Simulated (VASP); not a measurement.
# BaCuGe (P-6m2) in VASP: notebook

BaCuGe is run at these levels: PBEsol; tasks: single point.

Everything below comes from runs of VASP 6.6.1. Logs are shortened: lines on timing, memory, paths and dates and some standing lists are left out, and cuts for length are marked.

### Step 1. The cell of the first run

It takes space group P-6m2 (No. 187, hexagonal). The conventional cell has a = 4.206 Å, b = 4.206 Å, c = 5.012 Å, α = 90.00°, β = 90.00°, γ = 120.00°. Within 4.6 Å of Ba (site symmetry -6m2) lie 6 Cu at 3.49 Å and 6 Ge at 3.49 Å and 6 Ba at 4.21 Å. Within 3.2 Å of Cu (site symmetry -6m2) lie 3 Ge at 2.43 Å. Within 3.2 Å of Ge (site symmetry -6m2) lie 3 Cu at 2.43 Å.

### Step 2. Single point, PBEsol

INCAR

```
SYSTEM = BaCuGe
PREC = Accurate
ENCUT = 520
EDIFF = 1E-7
ISMEAR = -1
SIGMA = 0.15
LREAL = .False.
LASPH = .True.
NELM = 100
ALGO = Normal
ISIF = 2
LWAVE = .False.
LCHARG = .False.
GGA = PS
NBANDS = 24
```

KPOINTS

```
Automatic mesh
0
Gamma
  8 8 6
  0 0 0
```

POSCAR

```
BaCuGe
1.0
    4.2059008887      0.0000000000      0.0000000000
   -2.1029504443      3.6424183188      0.0000000000
    0.0000000000      0.0000000000      5.0116365636
Ba Cu Ge
1 1 1
Direct
    0.0000000000      0.0000000000      0.0000000000
    0.3333333333      0.6666666667      0.5000000000
    0.6666666667      0.3333333333      0.5000000000
```

Potentials or basis: VASP PAW PBE potentials, release 64 (Ba_sv, Cu, Ge_d).

Started as:

```bash
$ cat potpaw_PBE.64/Ba_sv/POTCAR potpaw_PBE.64/Cu/POTCAR potpaw_PBE.64/Ge_d/POTCAR > POTCAR
$ mpirun -np 1 vasp_std > vasp.out
```

OUTCAR:

```text
SYSTEM = BaCuGe
   PREC = Accurate
   ENCUT = 520
   EDIFF = 1E-7
   ISMEAR = -1
   LREAL = .False.
   LASPH = .True.
   NELM = 100
   ISIF = 2
   GGA = PS

 ion  position               nearest neighbor table
   1  0.000  0.000  0.000-   2 3.49   3 3.49   2 3.49   3 3.49   3 3.49   3 3.49   2 3.49   2 3.49
                             3 3.49   3 3.49   2 3.49   2 3.49
   2  0.333  0.667  0.500-   3 2.43   3 2.43   3 2.43   1 3.49   1 3.49   1 3.49   1 3.49   1 3.49
                             1 3.49
   3  0.667  0.333  0.500-   2 2.43   2 2.43   2 2.43   1 3.49   1 3.49   1 3.49   1 3.49   1 3.49
                             1 3.49

  LATTYP: Found a hexagonal cell.
 ALAT       =     4.2059008887
 C/A-ratio  =     1.1915726728

  Lattice vectors:

 A1 = (   4.2059008887,   0.0000000000,   0.0000000000)
 A2 = (  -2.1029504443,   3.6424183188,   0.0000000000)
 A3 = (   0.0000000000,   0.0000000000,   5.0116365636)

Analysis of symmetry for initial positions (statically):
=====================================================================
 Subroutine PRICEL returns:
 Original cell was already a primitive cell.

 Routine SETGRP: Setting up the symmetry group for a
 hexagonal supercell.

 Subroutine GETGRP returns: Found 12 space group operations
 (whereof 12 operations were pure point group operations)
 out of a pool of 24 trial point group operations.

The static configuration has the point symmetry D_3h.

Analysis of symmetry for dynamics (positions and initial velocities):
=====================================================================
 Subroutine PRICEL returns:
 Original cell was already a primitive cell.

 Routine SETGRP: Setting up the symmetry group for a
 hexagonal supercell.

 Subroutine GETGRP returns: Found 12 space group operations
 (whereof 12 operations were pure point group operations)
 out of a pool of 24 trial point group operations.

The dynamic configuration has the point symmetry D_3h.

 Subroutine INISYM returns: Found 12 space group operations
 (whereof 12 operations are pure point group operations),
 and found     1 'primitive' translations

----------------------------------------------------------------------------------------

                                     Primitive cell

  volume of cell :      76.7765

  direct lattice vectors                    reciprocal lattice vectors
     4.205900889  0.000000000  0.000000000     0.237761190  0.137271438  0.000000000
    -2.102950444  3.642418319  0.000000000     0.000000000  0.274542876  0.000000000
     0.000000000  0.000000000  5.011636564     0.000000000  0.000000000  0.199535618

  length of vectors
     4.205900889  4.205902017  5.011636564     0.274542949  0.274542876  0.199535618

  position of ions in fractional coordinates (direct lattice)
     0.000000000  0.000000000  0.000000000
     0.333333333  0.666666667  0.500000000
     0.666666667  0.333333333  0.500000000

  ion indices of the primitive-cell ions
   primitive index   ion index
                 1           1
                 2           2
                 3           3

----------------------------------------------------------------------------------------

 KPOINTS: Automatic mesh

Automatic generation of k-mesh.
 Grid dimensions read from file:
 generate k-points for:    8    8    6

 Generating k-lattice:

  Cartesian coordinates                     Fractional coordinates (reciprocal lattice)
     0.029720149  0.017158930  0.000000000     0.125000000  0.000000000  0.000000000
     0.000000000  0.034317859  0.000000000     0.000000000  0.125000000  0.000000000
     0.000000000  0.000000000  0.033255936     0.000000000  0.000000000  0.166666667

  Length of vectors
     0.034317869  0.034317859  0.033255936

  Shift w.r.t. Gamma in fractional coordinates (k-lattice)
     0.000000000  0.000000000  0.000000000

 Subroutine IBZKPT returns following result:
 ===========================================

 Found     40 irreducible k-points:

 Following reciprocal coordinates:
            Coordinates               Weight
  0.000000  0.000000  0.000000      1.000000
  0.125000  0.000000  0.000000      6.000000
  0.250000  0.000000  0.000000      6.000000
  0.375000  0.000000  0.000000      6.000000
  0.500000  0.000000  0.000000      3.000000
  0.125000  0.125000  0.000000      6.000000
[... 16 lines left out ...]
  0.250000  0.000000  0.333333     12.000000
  0.375000  0.000000  0.333333     12.000000
 [... further k-points ...]
   k-points           NKPTS =     40   k-points in BZ     NKDIM =     40   number of bands    NBANDS=     24
   number of dos      NEDOS =    301   number of ions     NIONS =      3
   total plane-waves  NPLWV =  40960
   dimension x,y,z NGX =    32 NGY =   32 NGZ =   40
   dimension x,y,z NGXF=    64 NGYF=   64 NGZF=   80
   ions per type =               1   1   1
   NGX,Y,Z   is equivalent  to a cutoff of  12.65, 12.65, 13.27 a.u.
   NGXF,Y,Z  is equivalent  to a cutoff of  25.30, 25.30, 26.54 a.u.
 SYSTEM =  BaCuGe
   PREC   = accura    normal or accurate (medium, high low for compatibility)
   ISTART =      0    job   : 0-new  1-cont  2-samecut
   ICHARG =      2    charge: 1-file 2-atom 10-const
   ISPIN  =      1    spin polarized calculation?
   LNONCOLLINEAR =      F non collinear calculations
   LSORBIT =      F    spin-orbit coupling
   LASPH  =      T    aspherical Exc in radial PAW
   ENCUT  =  520.0 eV  38.22 Ry    6.18 a.u.   7.82  7.82  9.32*2*pi/ulx,y,z
   NELM   =    100;   NELMIN=  2; NELMDL= -5     # of ELM steps
   EDIFF  = 0.1E-06   stopping-criterion for ELM
   LREAL  =      F    real-space projection
   EDIFFG = 0.1E-05   stopping-criterion for IOM
   NSW    =      0    number of steps for IOM
   IBRION =     -1    ionic relax: 0-MD 1-quasi-New 2-CG
   NFREE  =      0    steps in history (QN), initial steepest desc. (CG)
   ISIF   =      2    stress and relaxation
   ISYM   =      2    0-nonsym 1-usesym 2-fastsym
   POTIM  = 0.5000    time-step for ionic-motion
   TEBEG  =    0.0;   TEEND  =   0.0 temperature during run
   PSTRESS=    0.0 pullay stress
   NELECT =      35.0000    total number of electrons
   NUPDOWN=      -1.0000    fix difference up-down
   EMIN   =  10.00;   EMAX   =-10.00  energy-range for DOS
   EFERMI =   0.00;   METHOD = LEGACY
   ISMEAR =    -1;   SIGMA  =   0.15  broadening in eV -4-tet -1-fermi 0-gaus
   EFERMI_NEDOS =   21; number of points for ismear=-14 and -15
   IALGO  =     38    algorithm
   IMIX   =      4    mixing-type and parameters
     AMIX     =   0.40;   BMIX     =  1.00
     AMIX_MAG =   1.60;   BMIX_MAG =  1.00
  volume/ion in A,a.u.               =      25.59       172.70
  Fermi-wavevector in a.u.,A,eV,Ry     =   1.259954  2.380968 21.599034  1.587484
  Thomas-Fermi vector in A             =   2.393488
   LORBIT       =      0    0 simple, 1 ext, 2 COOP (PROOUT), +10 PAW based schemes
   GGA     = PS    functional components
   LHFCALC =     F    Hartree Fock is set to
   AEXX    =    0.0000 exact exchange contribution
   IVDW    =     0    specifies the selected vdW correction
   LEPSILON=     F    determine dielectric tensor
   LRPA    =     F    only Hartree local field effects (RPA)
 non-spin polarized calculation
  energy-cutoff  :      520.00
  volume of cell :       76.78
 maximum number of plane-waves:      2082
 NGX is ok and might be reduce to    32
   NGX = 15   NGY = 15   NGZ = 19

 number of electron      34.9999994 magnetization

 Free energy of the ion-electron system (eV)
  ---------------------------------------------------
  ext. energy  EPLUGINS =         0.00000000
  ---------------------------------------------------
  free energy    TOTEN  =       -12.49892741 eV

  energy without entropy =      -12.37231219  energy(sigma->0) =      -12.43561980

 E-fermi :   3.7535     XC(G=0):  -9.9427

 val. band max:        3.6993240467   @ k =   0.1250   0.0000   0.0000
 cond. band min:       3.8007842986   @ k =   0.3750   0.0000   0.1667
 fundamental gap:      0.1014602519
 Fermi energy:         3.7534691333

 k-point     1 :       0.0000    0.0000    0.0000
  band No.  band energies     occupation
      1     -23.8609      2.00000
      2     -19.8481      2.00000
      3     -19.8481      2.00000
      4     -19.8299      2.00000
      5     -19.8253      2.00000
      6     -19.8253      2.00000
[... 16 lines left out ...]
     23       8.4581      0.00000
     24       8.4581      0.00000

 k-point     2 :       0.1250    0.0000    0.0000
  band No.  band energies     occupation
      1     -23.8515      2.00000
      2     -19.8484      2.00000
      3     -19.8477      2.00000
      4     -19.8295      2.00000
      5     -19.8256      2.00000
      6     -19.8254      2.00000
[... 16 lines left out ...]
     23       8.3255      0.00000
     24       8.5921      0.00000

 k-point     3 :       0.2500    0.0000    0.0000
  band No.  band energies     occupation
      1     -23.8288      2.00000
      2     -19.8491      2.00000
      3     -19.8468      2.00000
      4     -19.8286      2.00000
      5     -19.8262      2.00000
      6     -19.8256      2.00000
[... 16 lines left out ...]
     23       8.1455      0.00000
     24       8.2743      0.00000

 k-point     4 :       0.3750    0.0000    0.0000
  band No.  band energies     occupation
      1     -23.8058      2.00000
      2     -19.8497      2.00000
      3     -19.8459      2.00000
      4     -19.8277      2.00000
      5     -19.8268      2.00000
      6     -19.8257      2.00000
[... 16 lines left out ...]
     23       8.2958      0.00000
     24       9.1492      0.00000

 k-point     5 :       0.5000    0.0000    0.0000
  band No.  band energies     occupation
      1     -23.7963      2.00000
      2     -19.8500      2.00000
      3     -19.8456      2.00000
      4     -19.8274      2.00000
      5     -19.8271      2.00000
      6     -19.8258      2.00000
[... 451 lines left out ...]
 k-point    22 :       0.1250    0.0000    0.3333
  band No.  band energies     occupation
      1     -23.8477      2.00000
      2     -19.8484      2.00000
      3     -19.8477      2.00000
      4     -19.8293      2.00000
      5     -19.8256      2.00000
      6     -19.8255      2.00000
[... 16 lines left out ...]
     23       8.3237      0.00000
     24       8.6123      0.00000

 k-point    23 :       0.2500    0.0000    0.3333
  band No.  band energies     occupation
      1     -23.8255      2.00000
      2     -19.8492      2.00000
      3     -19.8468      2.00000
      4     -19.8284      2.00000
      5     -19.8258      2.00000
      6     -19.8257      2.00000
[... 16 lines left out ...]
     23       9.3589      0.00000
     24       9.4038      0.00000

 k-point    24 :       0.3750    0.0000    0.3333
  band No.  band energies     occupation
      1     -23.8030      2.00000
      2     -19.8500      2.00000
      3     -19.8459      2.00000
      4     -19.8274      2.00000
      5     -19.8260      2.00000
      6     -19.8259      2.00000
[... 16 lines left out ...]
     23       9.2903      0.00000
     24       9.8547      0.00000

 [... further k-points ...]

------------------------ aborting loop because EDIFF is reached ----------------------------------------

  FORCE on cell =-STRESS in cart. coord.  units (eV):
  Direction    XX          YY          ZZ          XY          YZ          ZX
  --------------------------------------------------------------------------------------
  -------------------------------------------------------------------------------------
  Total       -0.0692962     -0.0692963     -0.7285125     -0.0000000      0.0000000      0.0000000
  in kB       -1.4460781     -1.4460792    -15.2026446     -0.0000000      0.0000000      0.0000000
  external PRESSURE =      -6.0316006 kB  Pullay stress =       0.0000000 kB

 VOLUME and BASIS-vectors are now :
 -----------------------------------------------------------------------------
  energy-cutoff  :      520.00
  volume of cell :       76.78
      direct lattice vectors                 reciprocal lattice vectors
     4.205900889  0.000000000  0.000000000     0.237761190  0.137271438  0.000000000
    -2.102950444  3.642418319  0.000000000     0.000000000  0.274542876  0.000000000
     0.000000000  0.000000000  5.011636564     0.000000000  0.000000000  0.199535618

 POSITION                                       TOTAL-FORCE (eV/Angst)
 -----------------------------------------------------------------------------------
      0.00000      0.00000      0.00000        -0.000000      0.000000      0.000000
     -0.00000      2.42828      2.50582         0.000000      0.000000      0.000000
      2.10295      1.21414      2.50582        -0.000000     -0.000000      0.000000
 -----------------------------------------------------------------------------------
    total drift:                                0.000001      0.000007      0.000000

  FREE ENERGIE OF THE ION-ELECTRON SYSTEM (eV)
  ---------------------------------------------------
  free  energy   TOTEN  =       -12.4989274095 eV

  energy  without entropy=      -12.3723121853  energy(sigma->0) =      -12.43561980
```

Run time: 2.4 min. Hardware: 1 thread of Intel Xeon 8259CL, shared host; peak memory 0.25 GiB.

Results:

```yaml
Free_energy: -12.4989 eV
Pressure: -0.6 GPa
Band_gap_on_the_k_mesh: zero (an odd number of electrons rules out a gap without spin polarisation)
```

Stress tensor (GPa, compression positive):
```
-0.14  0.00  0.00
 0.00 -0.14  0.00
 0.00  0.00 -1.52
```

Caveat: the PAW data sets were made with another functional, which shifts forces and pressure a little; spin-orbit coupling is left out, which moves the levels of the heavy elements.

### Step 3. Single point, PBEsol

This run uses another cell than the first one, of 26.11 Å³/atom.

INCAR

```
PREC = Accurate
ENCUT = 520
EDIFF = 1E-7
ISMEAR = -1
SIGMA = 0.15
LREAL = F
LASPH = T
NELM = 60
ALGO = Normal
ISIF = 2
LWAVE = F
LCHARG = F
GGA = PS
NBANDS = 24
```

KPOINTS

```
Automatic mesh
0
Gamma
  8 8 6
```

POSCAR

```
BaCuGe
1.0
    4.2343200000      0.0000000000      0.0000000000
   -2.1171600000      3.6670300000      0.0000000000
    0.0000000000      0.0000000000      5.0455000000
Ba Cu Ge
1 1 1
Direct
    0.0000000000      0.0000000000      0.0000000000
    0.3333333333      0.6666666667      0.5000000000
    0.6666666667      0.3333333333      0.5000000000
```

Potentials or basis: VASP PAW PBE potentials, release 64 (Ba_sv, Cu, Ge_d).

Started as:

```bash
$ cat potpaw_PBE.64/Ba_sv/POTCAR potpaw_PBE.64/Cu/POTCAR potpaw_PBE.64/Ge_d/POTCAR > POTCAR
$ mpirun -np 1 vasp_std > vasp.out
```

Wall time 86 s (1 thread of Intel Xeon 8259CL, shared host); peak memory 0.25 GiB.

It converged, with:

| Quantity | Value |
| --- | --- |
| Free energy | -12.4885 eV |
| Pressure | -1.6 GPa |
| Band gap on the k mesh | zero (an odd number of electrons rules out a gap without spin polarisation) |

Stress tensor (GPa, compression positive):
```
-1.17  0.00  0.00
 0.00 -1.17  0.00
 0.00  0.00 -2.35
```

Levels at points of the mesh, in eV from the Fermi level:
| k point | band 16 | band 17 | band 18 | band 19 | band 20 | band 21 |
| --- | --- | --- | --- | --- | --- | --- |
| (0.00, 0.00, 0.00) | -0.29 | 0.44 | 0.98 | 0.98 | 2.35 | 4.49 |
| (0.50, 0.00, 0.00) | -2.64 | -0.61 | 0.08 | 0.72 | 3.23 | 3.85 |
| (0.00, 0.00, 0.50) | -2.60 | 1.86 | 1.86 | 2.60 | 2.78 | 2.78 |
| (0.50, 0.00, 0.50) | -2.61 | -0.70 | -0.62 | 0.81 | 3.50 | 4.29 |

Caveat: the PAW data sets were made with another functional, which shifts forces and pressure a little; spin-orbit coupling is left out, which moves the levels of the heavy elements.
